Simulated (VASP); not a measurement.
# Be3Pd (I4/mmm) in VASP: further runs

Runs on Be3Pd. Level: r2SCAN. Tasks: single point.

Program: VASP 6.6.1. These are calculated values, not measurements. Logs are shortened: lines on timing, memory, paths and dates and some standing lists are left out, and cuts for length are marked.

## 1. The cell of the first run

Symmetry: I4/mmm, No. 139, tetragonal system. The conventional cell has a = 3.253 Å, b = 3.253 Å, c = 7.056 Å, α = 90.00°, β = 90.00°, γ = 90.00°. Within 3.0 Å of Be (site symmetry -4m2) lie 8 Be at 2.30 to 2.40 Å and 4 Pd at 2.40 Å. Within 3.0 Å of Be (site symmetry 4/mmm) lie 4 Pd at 2.30 Å and 8 Be at 2.40 Å. Within 3.0 Å of Pd (site symmetry 4/mmm) lie 12 Be at 2.30 to 2.40 Å.

## 2. Single point, r2SCAN

POSCAR reads:

```
Be3Pd
1.0
   -1.6264146530      1.6264146530      3.5281978182
    1.6264146530     -1.6264146530      3.5281978182
    1.6264146530      1.6264146530     -3.5281978182
Be Pd
3 1
Direct
    0.7500000000      0.2500000000      0.5000000000
    0.2500000000      0.7500000000      0.5000000000
    0.5000000000      0.5000000000      0.0000000000
    0.0000000000      0.0000000000      0.0000000000
```

INCAR.step1 reads:

```
  PREC = Accurate
  ENCUT = 520
  ISMEAR = -1
  SIGMA = 0.1
  LREAL = F
  LASPH = T
  NELM = 100
  NBANDS = 16
  GGA = PE
  ALGO = Normal
  EDIFF = 1E-4
  LWAVE = T
  LCHARG = F
```

INCAR.step2 reads:

```
  PREC = Accurate
  ENCUT = 520
  EDIFF = 1E-7
  ISMEAR = -1
  SIGMA = 0.1
  LREAL = F
  LASPH = T
  NELM = 100
  ALGO = Normal
  ISIF = 2
  LWAVE = F
  LCHARG = T
  METAGGA = R2SCAN
  LMIXTAU = T
  LELF = T
  LVHAR = T
  NBANDS = 16
  ISTART = 1
```

KPOINTS reads:

```
Automatic mesh
0
Gamma
  10 10 10
```

Potentials or basis: VASP PAW PBE potentials, release 64 (Be, Pd).

Command:

```console
$ cat potpaw_PBE.64/Be/POTCAR potpaw_PBE.64/Pd/POTCAR > POTCAR
$ cp INCAR.step1 INCAR
$ mpirun -np 1 vasp_std > vasp.out
$ cp INCAR.step2 INCAR
$ mpirun -np 1 vasp_std > vasp.out
```

OUTCAR:

```text
PREC = Accurate
   ENCUT = 520
   EDIFF = 1E-7
   ISMEAR = -1
   LREAL = F
   LASPH = T
   NELM = 100
   ISIF = 2
   METAGGA = R2SCAN
   ISTART = 1

 ion  position               nearest neighbor table
   1  0.750  0.250  0.500-   2 2.30   2 2.30   2 2.30   2 2.30   4 2.40   4 2.40   4 2.40   4 2.40

   2  0.250  0.750  0.500-   1 2.30   1 2.30   1 2.30   1 2.30   4 2.40   4 2.40   4 2.40   4 2.40

   3  0.500  0.500  0.000-   4 2.30   4 2.30   4 2.30   4 2.30
   4  0.000  0.000  0.000-   3 2.30   3 2.30   3 2.30   3 2.30   1 2.40   1 2.40   2 2.40   2 2.40
                             2 2.40   1 2.40   2 2.40   1 2.40

  LATTYP: Found a body centered tetragonal cell.
 ALAT       =     3.2528293060
 C/A-ratio  =     2.1693101521

  Lattice vectors:

 A1 = (  -1.6264146530,   1.6264146530,   3.5281978182)
 A2 = (   1.6264146530,  -1.6264146530,   3.5281978182)
 A3 = (   1.6264146530,   1.6264146530,  -3.5281978182)

Analysis of symmetry for initial positions (statically):
=====================================================================
 Subroutine PRICEL returns:
 Original cell was already a primitive cell.

 Routine SETGRP: Setting up the symmetry group for a
 body centered tetragonal supercell.

 Subroutine GETGRP returns: Found 16 space group operations
 (whereof 16 operations were pure point group operations)
 out of a pool of 16 trial point group operations.

The static configuration has the point symmetry D_4h.

Analysis of symmetry for dynamics (positions and initial velocities):
=====================================================================
 Subroutine PRICEL returns:
 Original cell was already a primitive cell.

 Routine SETGRP: Setting up the symmetry group for a
 body centered tetragonal supercell.

 Subroutine GETGRP returns: Found 16 space group operations
 (whereof 16 operations were pure point group operations)
 out of a pool of 16 trial point group operations.

The dynamic configuration has the point symmetry D_4h.

 Subroutine INISYM returns: Found 16 space group operations
 (whereof 16 operations are pure point group operations),
 and found     1 'primitive' translations

----------------------------------------------------------------------------------------

                                     Primitive cell

  volume of cell :      37.3315

  direct lattice vectors                    reciprocal lattice vectors
    -1.626414653  1.626414653  3.528197818     0.000000000  0.307424677  0.141715410
     1.626414653 -1.626414653  3.528197818     0.307424677  0.000000000  0.141715410
     1.626414653  1.626414653 -3.528197818     0.307424677  0.307424677  0.000000000

  length of vectors
     4.211725192  4.211725192  4.211725192     0.338516159  0.338516159  0.434764148

  position of ions in fractional coordinates (direct lattice)
     0.750000000  0.250000000  0.500000000
     0.250000000  0.750000000  0.500000000
     0.500000000  0.500000000  0.000000000
     0.000000000  0.000000000  0.000000000

  ion indices of the primitive-cell ions
   primitive index   ion index
                 1           1
                 2           2
                 3           3
                 4           4

----------------------------------------------------------------------------------------

 KPOINTS: Automatic mesh

Automatic generation of k-mesh.
 Grid dimensions read from file:
 generate k-points for:   10   10   10

 Generating k-lattice:

  Cartesian coordinates                     Fractional coordinates (reciprocal lattice)
     0.000000000  0.030742468  0.014171541     0.100000000  0.000000000 -0.000000000
     0.030742468  0.000000000  0.014171541     0.000000000  0.100000000 -0.000000000
     0.030742468  0.030742468  0.000000000     0.000000000  0.000000000  0.100000000

  Length of vectors
     0.033851616  0.033851616  0.043476415

  Shift w.r.t. Gamma in fractional coordinates (k-lattice)
     0.000000000  0.000000000  0.000000000

 Subroutine IBZKPT returns following result:
 ===========================================

 Found    102 irreducible k-points:

 Following reciprocal coordinates:
            Coordinates               Weight
  0.000000  0.000000  0.000000      1.000000
  0.100000 -0.000000  0.000000      8.000000
  0.200000 -0.000000  0.000000      8.000000
  0.300000  0.000000 -0.000000      8.000000
  0.400000  0.000000 -0.000000      8.000000
  0.500000  0.000000 -0.000000      4.000000
[... 16 lines left out ...]
  0.300000  0.300000 -0.000000      8.000000
  0.400000  0.300000 -0.000000     16.000000
 [... further k-points ...]
   k-points           NKPTS =    102   k-points in BZ     NKDIM =    102   number of bands    NBANDS=     16
   number of dos      NEDOS =    301   number of ions     NIONS =      4
   total plane-waves  NPLWV =  32768
   dimension x,y,z NGX =    32 NGY =   32 NGZ =   32
   dimension x,y,z NGXF=    64 NGYF=   64 NGZF=   64
   ions per type =               3   1
   NGX,Y,Z   is equivalent  to a cutoff of  12.63, 12.63, 12.63 a.u.
   NGXF,Y,Z  is equivalent  to a cutoff of  25.26, 25.26, 25.26 a.u.
 SYSTEM =  unknown system
   PREC   = accura    normal or accurate (medium, high low for compatibility)
   ISTART =      1    job   : 0-new  1-cont  2-samecut
   ICHARG =      0    charge: 1-file 2-atom 10-const
   ISPIN  =      1    spin polarized calculation?
   LNONCOLLINEAR =      F non collinear calculations
   LSORBIT =      F    spin-orbit coupling
   LASPH  =      T    aspherical Exc in radial PAW
   ENCUT  =  520.0 eV  38.22 Ry    6.18 a.u.   7.83  7.83  7.83*2*pi/ulx,y,z
   NELM   =    100;   NELMIN=  2; NELMDL=  0     # of ELM steps
   EDIFF  = 0.1E-06   stopping-criterion for ELM
   LREAL  =      F    real-space projection
   EDIFFG = 0.1E-05   stopping-criterion for IOM
   NSW    =      0    number of steps for IOM
   IBRION =     -1    ionic relax: 0-MD 1-quasi-New 2-CG
   NFREE  =      0    steps in history (QN), initial steepest desc. (CG)
   ISIF   =      2    stress and relaxation
   ISYM   =      2    0-nonsym 1-usesym 2-fastsym
   POTIM  = 0.5000    time-step for ionic-motion
   TEBEG  =    0.0;   TEEND  =   0.0 temperature during run
   PSTRESS=    0.0 pullay stress
   NELECT =      16.0000    total number of electrons
   NUPDOWN=      -1.0000    fix difference up-down
   EMIN   =  10.00;   EMAX   =-10.00  energy-range for DOS
   EFERMI =   0.00;   METHOD = LEGACY
   ISMEAR =    -1;   SIGMA  =   0.10  broadening in eV -4-tet -1-fermi 0-gaus
   EFERMI_NEDOS =   21; number of points for ismear=-14 and -15
   IALGO  =     38    algorithm
   IMIX   =      4    mixing-type and parameters
     AMIX     =   0.40;   BMIX     =  1.00
     AMIX_MAG =   1.60;   BMIX_MAG =  1.00
  volume/ion in A,a.u.               =       9.33        62.98
  Fermi-wavevector in a.u.,A,eV,Ry     =   1.234306  2.332501 20.728645  1.523512
  Thomas-Fermi vector in A             =   2.369002
   LORBIT       =      0    0 simple, 1 ext, 2 COOP (PROOUT), +10 PAW based schemes
   METAGGA = R2SCAN    functional components
   LHFCALC =     F    Hartree Fock is set to
   AEXX    =    0.0000 exact exchange contribution
   IVDW    =     0    specifies the selected vdW correction
   LEPSILON=     F    determine dielectric tensor
   LRPA    =     F    only Hartree local field effects (RPA)
 non-spin polarized calculation
  energy-cutoff  :      520.00
  volume of cell :       37.33
 maximum number of plane-waves:      1020
   NGX = 15   NGY = 15   NGZ = 15

 number of electron      16.0000003 magnetization

 Free energy of the ion-electron system (eV)
  ---------------------------------------------------
  ext. energy  EPLUGINS =         0.00000000
  ---------------------------------------------------
  free energy    TOTEN  =       -37.19481152 eV

  energy without entropy =      -37.17231775  energy(sigma->0) =      -37.18356463

 E-fermi :   8.7711     XC(G=0): -12.6768

 val. band max:        8.7655622219   @ k =  -0.3000  -0.3000   0.1000
 cond. band min:       8.8435651796   @ k =  -0.4000   0.5000   0.4000
 fundamental gap:      0.0780029577
 Fermi energy:         8.7711267815

 k-point     1 :       0.0000    0.0000    0.0000
  band No.  band energies     occupation
      1      -2.3006      2.00000
      2       2.9164      2.00000
      3       3.3434      2.00000
      4       3.8347      2.00000
      5       3.8347      2.00000
      6       4.9217      2.00000
[... 8 lines left out ...]
     15      17.9194      0.00000
     16      21.7185      0.00000

 k-point     2 :       0.1000   -0.0000    0.0000
  band No.  band energies     occupation
      1      -2.1367      2.00000
      2       2.9469      2.00000
      3       3.3107      2.00000
      4       3.6347      2.00000
      5       3.8948      2.00000
      6       4.7623      2.00000
[... 8 lines left out ...]
     15      18.0731      0.00000
     16      20.8841      0.00000

 k-point     3 :       0.2000   -0.0000    0.0000
  band No.  band energies     occupation
      1      -1.6570      2.00000
      2       2.8338      2.00000
      3       2.9891      2.00000
      4       3.7414      2.00000
      5       4.0324      2.00000
      6       4.4138      2.00000
[... 8 lines left out ...]
     15      19.2896      0.00000
     16      19.5894      0.00000

 k-point     4 :       0.3000    0.0000   -0.0000
  band No.  band energies     occupation
      1      -0.9036      2.00000
      2       2.3357      2.00000
      3       2.8521      2.00000
      4       3.8956      2.00000
      5       4.1221      2.00000
      6       4.3660      2.00000
[... 8 lines left out ...]
     15      18.7398      0.00000
     16      21.3800      0.00000
[... 324 lines left out ...]
 k-point    22 :      -0.2000    0.2000    0.0000
  band No.  band energies     occupation
      1      -1.2478      2.00000
      2       3.1247      2.00000
      3       3.2782      2.00000
      4       3.4308      2.00000
      5       3.6293      2.00000
      6       3.9827      2.00000
[... 8 lines left out ...]
     15      19.8607      0.00000
     16      20.6816      0.00000

 k-point    23 :       0.3000    0.3000   -0.0000
  band No.  band energies     occupation
      1       0.7402      2.00000
      2       2.1706      2.00000
      3       3.3968      2.00000
      4       3.4443      2.00000
      5       3.9108      2.00000
      6       4.2294      2.00000
[... 8 lines left out ...]
     15      20.6291      0.00000
     16      21.6330      0.00000

 k-point    24 :       0.4000    0.3000   -0.0000
  band No.  band energies     occupation
      1       1.5007      2.00000
      2       1.8018      2.00000
      3       3.3641      2.00000
      4       3.6259      2.00000
      5       4.0133      2.00000
      6       4.3490      2.00000
[... 8 lines left out ...]
     15      21.7623      0.00000
     16      22.4269      0.00000

 [... further k-points ...]

------------------------ aborting loop because EDIFF is reached ----------------------------------------

  FORCE on cell =-STRESS in cart. coord.  units (eV):
  Direction    XX          YY          ZZ          XY          YZ          ZX
  --------------------------------------------------------------------------------------
  -------------------------------------------------------------------------------------
  Total        2.2431082      2.2431082      2.1580308      0.0000000      0.0000000      0.0000000
  in kB       96.2687514     96.2687514     92.6174348      0.0000000      0.0000000      0.0000000
  external PRESSURE =      95.0516459 kB  Pullay stress =       0.0000000 kB

 VOLUME and BASIS-vectors are now :
 -----------------------------------------------------------------------------
  energy-cutoff  :      520.00
  volume of cell :       37.33
      direct lattice vectors                 reciprocal lattice vectors
    -1.626414653  1.626414653  3.528197818     0.000000000  0.307424677  0.141715410
     1.626414653 -1.626414653  3.528197818     0.307424677  0.000000000  0.141715410
     1.626414653  1.626414653 -3.528197818     0.307424677  0.307424677  0.000000000

 POSITION                                       TOTAL-FORCE (eV/Angst)
 -----------------------------------------------------------------------------------
      0.00000      1.62641      1.76410         0.000000     -0.000000     -0.000000
      1.62641      0.00000      1.76410        -0.000000      0.000000      0.000000
      0.00000      0.00000      3.52820        -0.000000      0.000000      0.000000
      0.00000      0.00000      0.00000        -0.000000      0.000000      0.000000
 -----------------------------------------------------------------------------------
    total drift:                                0.000000     -0.000000     -0.000000

  FREE ENERGIE OF THE ION-ELECTRON SYSTEM (eV)
  ---------------------------------------------------
  free  energy   TOTEN  =       -37.1948115174 eV

  energy  without entropy=      -37.1723177459  energy(sigma->0) =      -37.18356463
```

Run time: 2.4 min. Hardware: 1 thread of AMD EPYC 9R45 (Zen 5), shared host; peak memory 0.19 GiB.

Results:

* Free energy: -37.1948 eV
* Pressure: 9.5 GPa
* Band gap on the k mesh: zero (bands 8 and 9 overlap by 5.31 eV)

Stress tensor (GPa, compression positive):
```
9.63 0.00 0.00
0.00 9.63 0.00
0.00 0.00 9.26
```

Caveat: the cell stands under pressure; the PAW data sets were made with another functional, which shifts forces and pressure a little.

## 3. Single point, r2SCAN

This run uses another cell than the first one, of 9.53 Å³/atom.

POSCAR reads:

```
Be3Pd
1.0
   -1.6378686547      1.6378686547      3.5530451004
    1.6378686547     -1.6378686547      3.5530451004
    1.6378686547      1.6378686547     -3.5530451004
Be Pd
3 1
Direct
    0.7500000000      0.2500000000      0.5000000000
    0.2500000000      0.7500000000      0.5000000000
    0.5000000000      0.5000000000      0.0000000000
    0.0000000000      0.0000000000      0.0000000000
```

INCAR.step1 reads:

```
SYSTEM = Be3Pd
PREC = Accurate
ENCUT = 520
ISMEAR = -1
SIGMA = 0.1
LREAL = .FALSE.
LASPH = .TRUE.
NELM = 60
NBANDS = 16
GGA = PE
ALGO = Normal
EDIFF = 1E-4
LWAVE = .TRUE.
LCHARG = .FALSE.
```

INCAR.step2 reads:

```
SYSTEM = Be3Pd
PREC = Accurate
ENCUT = 520
EDIFF = 1E-7
ISMEAR = -1
SIGMA = 0.1
LREAL = .FALSE.
LASPH = .TRUE.
NELM = 60
ALGO = Normal
ISIF = 2
LWAVE = .FALSE.
LCHARG = .FALSE.
METAGGA = R2SCAN
LMIXTAU = .TRUE.
NBANDS = 16
ISTART = 1
```

KPOINTS reads:

```
regular mesh
0
G
  10 10 10
  0 0 0
```

Potentials or basis: VASP PAW PBE potentials, release 64 (Be, Pd).

Command:

```console
$ cat potpaw_PBE.64/Be/POTCAR potpaw_PBE.64/Pd/POTCAR > POTCAR
$ cp INCAR.step1 INCAR
$ mpirun -np 1 vasp_std > vasp.out
$ cp INCAR.step2 INCAR
$ mpirun -np 1 vasp_std > vasp.out
```

It took 2.4 min on 1 thread of AMD EPYC 9R45 (Zen 5), shared host; peak memory 0.2 GiB.

It converged, with:

* Free energy: -37.2320 eV
* Pressure: 5.5 GPa
* Band gap on the k mesh: zero (bands 8 and 9 overlap by 5.26 eV)

Stress tensor (GPa, compression positive):
```
5.61 0.00 0.00
0.00 5.61 0.00
0.00 0.00 5.41
```

Levels at points of the mesh, in eV from the Fermi level:
```
           k point  band 5  band 6  band 7  band 8  band 9  band 10  band 11  band 12
(0.00, 0.00, 0.00)   -4.83   -3.78   -2.03    3.67    3.67     4.40     4.40     6.12
(0.50, 0.00, 0.00)   -4.40   -4.08   -2.50   -1.03    1.61     4.67     6.07     7.77
(0.50, 0.50, 0.00)   -4.10   -3.81   -2.95   -2.84   -1.13     4.08     4.18     6.47
(0.50, 0.50, 0.50)   -3.92   -3.92   -3.73   -0.30   -0.30     7.08     8.49     8.98
```

Caveat: the cell stands under pressure; the PAW data sets were made with another functional, which shifts forces and pressure a little.

The gap in the log of VASP goes by the Fermi energy; the results here count the filled bands.